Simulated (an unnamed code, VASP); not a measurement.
**Cross-check of Al2ZnS4 between VASP and the unnamed code**

Wanted: the spread between two codes on one cell, functional and k mesh.

Program: the unnamed code. Level of theory: plane waves, with VASP 6.6.1 beside it; band structure at PBEsol. Results are calculated unless marked as measured.

### 1. Set-up

The cell holds 7 atoms: 4 S, 2 Al and 1 Zn. Cell: a = 3.685 Å, b = 3.685 Å, c = 23.997 Å, α = 90.0°, β = 90.0°, γ = 120.0°. It derives from Al2ZnS4. As first built, before any earlier steps moved the atoms: kind sheets cut from a layered crystal; sheets 1. Vacuum lies along c.

Coordinates:

```xyz
7
Lattice="3.6849 0.0000 0.0000 -1.8424 3.1912 0.0000 0.0000 0.0000 23.9971" Properties=species:S:1:pos:R:3
S     0.0000    0.0000   16.5040
S     1.8424    1.0637   13.3671
S     0.0000    0.0000   10.8423
S     1.8424    1.0637    7.5773
Al    1.8424    1.0637   15.5699
Al    0.0000    2.1275   11.9365
Zn    0.0000    0.0000    8.1630
```

### 2. VASP: band structure, PBEsol

Levels along a path test the potential and the projectors away from the mesh points.

Lines of VASP's logs that name or quote its potential files are left out.

File INCAR:

```
SYSTEM = Al2ZnS4
PREC = Normal
ENCUT = 300
EDIFF = 1E-06
NELM = 120
ISMEAR = 0
SIGMA = 0.05
LREAL = .FALSE.
ALGO = Fast
GGA = PS
NBANDS = 39
LORBIT = 11
LWAVE = .FALSE.
LCHARG = .TRUE.
IDIPOL = 3
LDIPOL = .TRUE.
DIPOL = 0.5 0.5 0.5
LVHAR = .TRUE.
LVACPOTAV = .TRUE.
LELF = .TRUE.
NEDOS = 1500
```

File POSCAR:

```
Al2ZnS4
1.0
    3.6848735720      0.0000000000      0.0000000000
   -1.8424367860      3.1911941230      0.0000000000
    0.0000000000      0.0000000000     23.9971466328
S Al Zn
4 2 1
Direct
    0.0000000000      0.0000000000      0.6877466542
    0.6666666670      0.3333333330      0.5570276422
    0.0000000000      0.0000000000      0.4518161243
    0.6666666670      0.3333333330      0.3157566458
    0.6666666670      0.3333333330      0.6488249233
    0.3333333330      0.6666666670      0.4974146759
    0.0000000000      0.0000000000      0.3401673162
```

File KPOINTS:

```
Automatic mesh
0
Gamma
9 9 1
0 0 0
```

File KPOINTS_OPT:

```
Line mode
14
Line-mode
Reciprocal
  0.00000000   0.00000000   0.00000000 GAMMA
  0.50000000   0.00000000   0.00000000 M

  0.50000000   0.00000000   0.00000000 M
  0.33333333   0.33333333   0.00000000 K

  0.33333333   0.33333333   0.00000000 K
  0.00000000   0.00000000   0.00000000 GAMMA
```

Potentials, in the order of the species: S, Al and Zn (PBE family, release 64).

Command:

```console
$ mpirun -np 4 vasp_std
```

Numbers of over 12 decimals in the logs are rounded to 6 here.

The log of the run:

```text
[banner, memory and clock lines left out]
running    4 mpi-ranks, on    1 nodes
 distrk:  each k-point on    4 cores,    1 groups
 distr:  one band on    1 cores,    4 groups

 POSCAR found type information on POSCAR S AlZn
 POSCAR found :  3 types and       7 ions
|                                                                             |
|               ----> ADVICE to this user running VASP <----                  |
|                                                                             |
|     You enforced a specific xc type in the INCAR file but a different       |
|     [... a line on the potential file left out ...]
|     I HOPE YOU KNOW WHAT YOU ARE DOING!                                     |
|                                                                             |

 LDA part: xc-table for (Slater+PW92), standard interpolation
|                                                                             |
|           W    W    AA    RRRRR   N    N  II  N    N   GGGG   !!!           |
|           W    W   A  A   R    R  NN   N  II  NN   N  G    G  !!!           |
|           W    W  A    A  R    R  N N  N  II  N N  N  G       !!!           |
|           W WW W  AAAAAA  RRRRR   N  N N  II  N  N N  G  GGG   !            |
|           WW  WW  A    A  R   R   N   NN  II  N   NN  G    G                |
|           W    W  A    A  R    R  N    N  II  N    N   GGGG   !!!           |
|                                                                             |
|     The number of bands has been changed from the values supplied in        |
|     The orbitals not found in the WAVECAR file will be initialized with     |
|     random numbers, which is usually adequate. For correlated               |
|     calculations, however, you should redo the groundstate calculation.     |
|     I found NBANDS = 39. Now, NBANDS = 40.                                  |
|                                                                             |

 POSCAR, INCAR and KPOINTS ok, starting setup
 FFT: planning ... GRIDC
 FFT: planning ... GRID_SOFT
 FFT: planning ... GRID
 WAVECAR not read
 entering main loop
       N       E                     dE             d eps       ncg     rms          rms(c)
DAV:   1     0.188810071627E+03    0.18881E+03   -0.12197E+04  1016   0.568E+02
DAV:   2    -0.115200046010E+02   -0.20033E+03   -0.19001E+03  1184   0.163E+02
DAV:   3    -0.343931109774E+02   -0.22873E+02   -0.22624E+02  1192   0.583E+01
DAV:   4    -0.350567275819E+02   -0.66362E+00   -0.66278E+00  1192   0.107E+01
DAV:   5    -0.350755853360E+02   -0.18858E-01   -0.18856E-01  1336   0.170E+00    0.125E+01
RMM:   6    -0.335351947290E+02    0.15404E+01   -0.20969E+00  1243   0.588E+00    0.946E+00
RMM:   7    -0.335046887880E+02    0.30506E-01   -0.93697E-01  1157   0.381E+00    0.266E+00
RMM:   8    -0.335837424426E+02   -0.79054E-01   -0.17393E-01  1325   0.173E+00    0.264E+00
RMM:   9    -0.334337601308E+02    0.14998E+00   -0.34357E-02  1187   0.843E-01    0.773E-01
RMM:  10    -0.334209652430E+02    0.12795E-01   -0.24491E-02  1219   0.608E-01    0.506E-01
RMM:  11    -0.334145718931E+02    0.63933E-02   -0.30201E-03  1297   0.269E-01    0.200E-01
RMM:  12    -0.334151628675E+02   -0.59097E-03   -0.79993E-04  1343   0.119E-01    0.267E-01
RMM:  13    -0.334138419252E+02    0.13209E-02   -0.28830E-04  1308   0.865E-02    0.683E-02
RMM:  14    -0.334138710661E+02   -0.29141E-04   -0.10092E-04  1327   0.399E-02    0.711E-02
[...]
RMM:  18    -0.334138698797E+02   -0.35132E-04   -0.39348E-06  1177   0.596E-03    0.741E-03
RMM:  19    -0.334138983740E+02   -0.28494E-04   -0.24763E-06  1157   0.414E-03    0.497E-03
RMM:  20    -0.334139109522E+02   -0.12578E-04   -0.67671E-07  1091   0.237E-03    0.431E-03
RMM:  21    -0.334139222548E+02   -0.11303E-04   -0.28655E-07  1079   0.162E-03    0.346E-03
RMM:  22    -0.334139267915E+02   -0.45368E-05   -0.99003E-08   970   0.108E-03    0.101E-03
RMM:  23    -0.334139291633E+02   -0.23718E-05   -0.34107E-08   846   0.762E-04    0.778E-04
RMM:  24    -0.334139301709E+02   -0.10076E-05   -0.11772E-08   797   0.706E-04    0.105E-03
RMM:  25    -0.334139307074E+02   -0.53647E-06   -0.95142E-09   741   0.633E-04
|                                                                             |
|           W    W    AA    RRRRR   N    N  II  N    N   GGGG   !!!           |
|           W    W   A  A   R    R  NN   N  II  NN   N  G    G  !!!           |
|           W    W  A    A  R    R  N N  N  II  N N  N  G       !!!           |
|           W WW W  AAAAAA  RRRRR   N  N N  II  N  N N  G  GGG   !            |
|           WW  WW  A    A  R   R   N   NN  II  N   NN  G    G                |
|           W    W  A    A  R    R  N    N  II  N    N   GGGG   !!!           |
|                                                                             |
|     Did not find any points to average over, which means that no vacuum     |
|     field-free region was found. Please increase the size of  your cell     |
|     in the dimension of the dipole correction to obtain accurate            |
|     workfunction values.                                                    |
|                                                                             |

   1 F= -.33413931E+02 E0= -.33412084E+02  d E =-.369408E-02
 Start KPOINTS_OPT (optional k-point list driver)
k-point batch [1-12\42]
       N       E                     dE             ncg
DAV:   1    -0.450130373607E+03   -0.48671E+04      992
DAV:   2    -0.287144584451E+04   -0.24213E+04     1144
DAV:   3    -0.316811821965E+04   -0.29667E+03     1208
DAV:   4    -0.317717671337E+04   -0.90585E+01     1248
DAV:   5    -0.317739344164E+04   -0.21673E+00     1320
DAV:   6    -0.317740050317E+04   -0.70615E-02     1336
DAV:   7    -0.317740075638E+04   -0.25322E-03     1408
DAV:   8    -0.317740076307E+04   -0.66836E-05     1192
DAV:   9    -0.317740076320E+04   -0.13059E-06      808
[...]
k-point batch [37-42\42]
       N       E                     dE             ncg
DAV:   1     0.473301942582E+04   -0.78823E+03      488
DAV:   2     0.348475472234E+04   -0.12483E+04      600
DAV:   3     0.333387903925E+04   -0.15088E+03      616
DAV:   4     0.332948103446E+04   -0.43980E+01      632
DAV:   5     0.332938421115E+04   -0.96823E-01      640
DAV:   6     0.332938107772E+04   -0.31334E-02      664
DAV:   7     0.332938098001E+04   -0.97704E-04      688
DAV:   8     0.332938097931E+04   -0.70716E-06      608
```

Hardware: 4 MPI ranks of Intel Xeon Platinum 8175M at 2.50GHz (Skylake/Cascade Lake), shared host.

OUTCAR, selected parts (step 2):

```text
ion  position               nearest neighbor table
   1  0.000  0.000  0.688-   5 2.32   5 2.32   5 2.32
   2  0.667  0.333  0.557-   5 2.20   6 2.56   6 2.56   6 2.56
   3  0.000  0.000  0.452-   6 2.39   6 2.39   6 2.39   7 2.68
   4  0.667  0.333  0.316-   7 2.21   7 2.21   7 2.21
   5  0.667  0.333  0.649-   2 2.20   1 2.32   1 2.32   1 2.32
   6  0.333  0.667  0.497-   3 2.39   3 2.39   3 2.39   2 2.56   2 2.56   2 2.56
   7  0.000  0.000  0.340-   4 2.21   4 2.21   4 2.21   3 2.68

  LATTYP: Found a hexagonal cell.
 ALAT       =     3.6848735720
 C/A-ratio  =     6.5123392062

 Subroutine GETGRP returns: Found  6 space group operations
 (whereof  6 operations were pure point group operations)

The static configuration has the point symmetry C_3v.

 Found     12 irreducible k-points:

   k-points           NKPTS =     12   k-points in BZ     NKDIM =     12   number of bands    NBANDS=     40

   dimension x,y,z NGX =    16 NGY =   16 NGZ =  108
   dimension x,y,z NGXF=    32 NGYF=   32 NGZF=  216

   ENCUT  =  300.0 eV  22.05 Ry    4.70 a.u.   5.20  5.20 33.89*2*pi/ulx,y,z

   NELECT =      42.0000    total number of electrons

 k-points in reciprocal lattice and weights: Automatic mesh
   0.00000000  0.00000000  0.00000000       0.012
   0.11111111  0.00000000  0.00000000       0.074
   0.22222222  0.00000000  0.00000000       0.074
   0.33333333  0.00000000  0.00000000       0.074
   0.44444444  0.00000000  0.00000000       0.074
   0.11111111  0.11111111  0.00000000       0.074
   0.22222222  0.11111111  0.00000000       0.148
   0.33333333  0.11111111  0.00000000       0.148
   0.44444444  0.11111111  0.00000000       0.074
   0.22222222  0.22222222  0.00000000       0.074
   0.33333333  0.22222222  0.00000000       0.148
   0.33333333  0.33333333  0.00000000       0.025

 dipolmoment           0.000000      0.000000     -0.215423 electrons x Angstroem

 average (electrostatic) potential at core
       1 -93.6127       2 -92.6912       3 -92.0921       4 -90.2663       5 -82.3944
       6 -81.7081       7 -38.0900

 E-fermi :   0.0390

 k-point     1 :       0.0000    0.0000    0.0000
  band No.  band energies     occupation
    ...
     15      -3.0355      2.00000
     16      -3.0355      2.00000
     17      -2.5696      2.00000
     18      -2.5695      2.00000
     19      -1.3408      2.00000
     20       0.1833      0.00004
     21       0.2365      0.00000
     22       0.2366      0.00000
     23       1.5492      0.00000
     24       2.0328      0.00000
    ...

 k-point     2 :       0.1111    0.0000    0.0000
  band No.  band energies     occupation
    ...
     17      -2.9841      2.00000
     18      -2.4906      2.00000
     19      -1.2283      2.00000
     20      -0.5415      2.00000
     21       0.0145      1.51137
     22       0.7519      0.00000
     23       1.9421      0.00000
     24       2.2329      0.00000
     25       2.6997      0.00000
     26       3.0411      0.00000
    ...

 k-point     3 :       0.2222    0.0000    0.0000
  band No.  band energies     occupation
    ...
     17      -3.4309      2.00000
     18      -2.5228      2.00000
     19      -1.9213      2.00000
     20      -1.0720      2.00000
     21      -0.4873      2.00000
     22       0.9026      0.00000
     23       1.5989      0.00000
     24       2.3603      0.00000
     25       3.3531      0.00000
     26       3.6877      0.00000
    ...

  Total       -1.9759614     -1.9759614     -0.3607984      0.0000000      0.0000000      0.0000000
  in kB      -11.2189862    -11.2189862     -2.0485178      0.0000000      0.0000000      0.0000000
  external PRESSURE =      -8.1621634 kB  Pullay stress =       0.0000000 kB

  energy-cutoff  :      300.00
  volume of cell :      282.19
      direct lattice vectors                 reciprocal lattice vectors
     3.684873572  0.000000000  0.000000000     0.271379731  0.156681161  0.000000000
    -1.842436786  3.191194123  0.000000000     0.000000000  0.313362322  0.000000000
     0.000000000  0.000000000 23.997146633     0.000000000  0.000000000  0.041671621

 POSITION                                       TOTAL-FORCE (eV/Angst)
 -----------------------------------------------------------------------------------
      0.00000      0.00000     16.50396         0.000000      0.000000     -0.006213
      1.84244      1.06373     13.36707         0.000000      0.000000      0.007580
      0.00000      0.00000     10.84230         0.000000      0.000000     -0.000049
      1.84244      1.06373      7.57726         0.000000      0.000000      0.006944
      1.84244      1.06373     15.56995        -0.000000     -0.000000     -0.007596
     -0.00000      2.12746     11.93653         0.000000      0.000000     -0.011860
      0.00000      0.00000      8.16304        -0.000000      0.000000      0.011194
 -----------------------------------------------------------------------------------
    total drift:                               -0.000026     -0.000016     -0.000029

  FREE ENERGIE OF THE ION-ELECTRON SYSTEM (eV)
  ---------------------------------------------------
  free  energy   TOTEN  =       -33.4139307074 eV

  energy  without entropy=      -33.4102366234  energy(sigma->0) =      -33.41208367

 vacuum level on the upper side and lower side of the slab         3.287         6.602

 total charge
# of ion       s       p       d       tot
------------------------------------------
    1        1.323   2.430   0.000   3.753
    2        1.325   2.435   0.000   3.760
    3        1.329   2.402   0.000   3.731
    4        1.320   2.421   0.000   3.741
    5        0.378   0.366   0.000   0.744
    6        0.344   0.317   0.000   0.661
    7        0.580   0.542   9.789  10.912
--------------------------------------------------
tot          6.600  10.914   9.789  27.303

[... 3 further parts left out ...]
```

(Continued in part 2 of 2.)

[Lines on the potential files, build, host, timing and source positions are cut from VASP's logs without a mark.]

[Logs are printed without paths, hosts, clocks, repeated set-up lines and the standing remarks that a program may print on its own settings, such as how far it seeks lower states.]

[Hosts, paths, dates, database ids (printed as entryN), source tags and the programs' standing remarks are cut or masked in the printed files.]
